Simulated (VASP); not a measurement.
## Tc3Ge: single point with r2SCAN

The system is Tc3Ge.

```
Tc Ge
1.0
     0.00000    3.05695    3.05695
     3.05695    0.00000    3.05695
     3.05695    3.05695    0.00000
Tc Ge
3 1
Direct
  0.25000 0.25000 0.25000
  0.75000 0.75000 0.75000
  0.50000 0.50000 0.50000
  0.00000 0.00000 0.00000
```

The cell comes from a database or a generator and needn't be the stable form of this composition.

```
Program                : VASP 6.6.1
Task                   : single point
Functional             : r2SCAN
Potentials or basis    : VASP PAW PBE potentials, release 64 (Tc_pv, Ge_d)
Cutoff                 : 520 eV
k mesh                 : 7 × 7 × 7
Occupations            : methfessel-paxton, width 0.15 eV
Spin                   : no spin polarisation
Dipole correction      : no
Further INCAR settings : ALGO = Normal; EDIFF = 1e-07; NBANDS = 34
```

The pressure is -2.4 GPa and the band gap on the k mesh is none (metal or under the smearing width).

Levels at points of the mesh, in eV from the Fermi level:
```csv
k point,band 22,band 23,band 24,band 25,band 26,band 27,band 28,band 29,band 30,band 31
"(0.00, 0.00, 0.00)",-2.99,-2.99,0.81,0.81,0.82,1.09,1.09,1.25,1.95,1.95
```

It took 60 s on 1 thread of Intel(R) Xeon(R) 6975P-C (Granite Rapids), on a shared host, peak memory 0.2 GiB.

Caveat: the PAW data sets were made with another functional, which shifts forces and pressure a little.
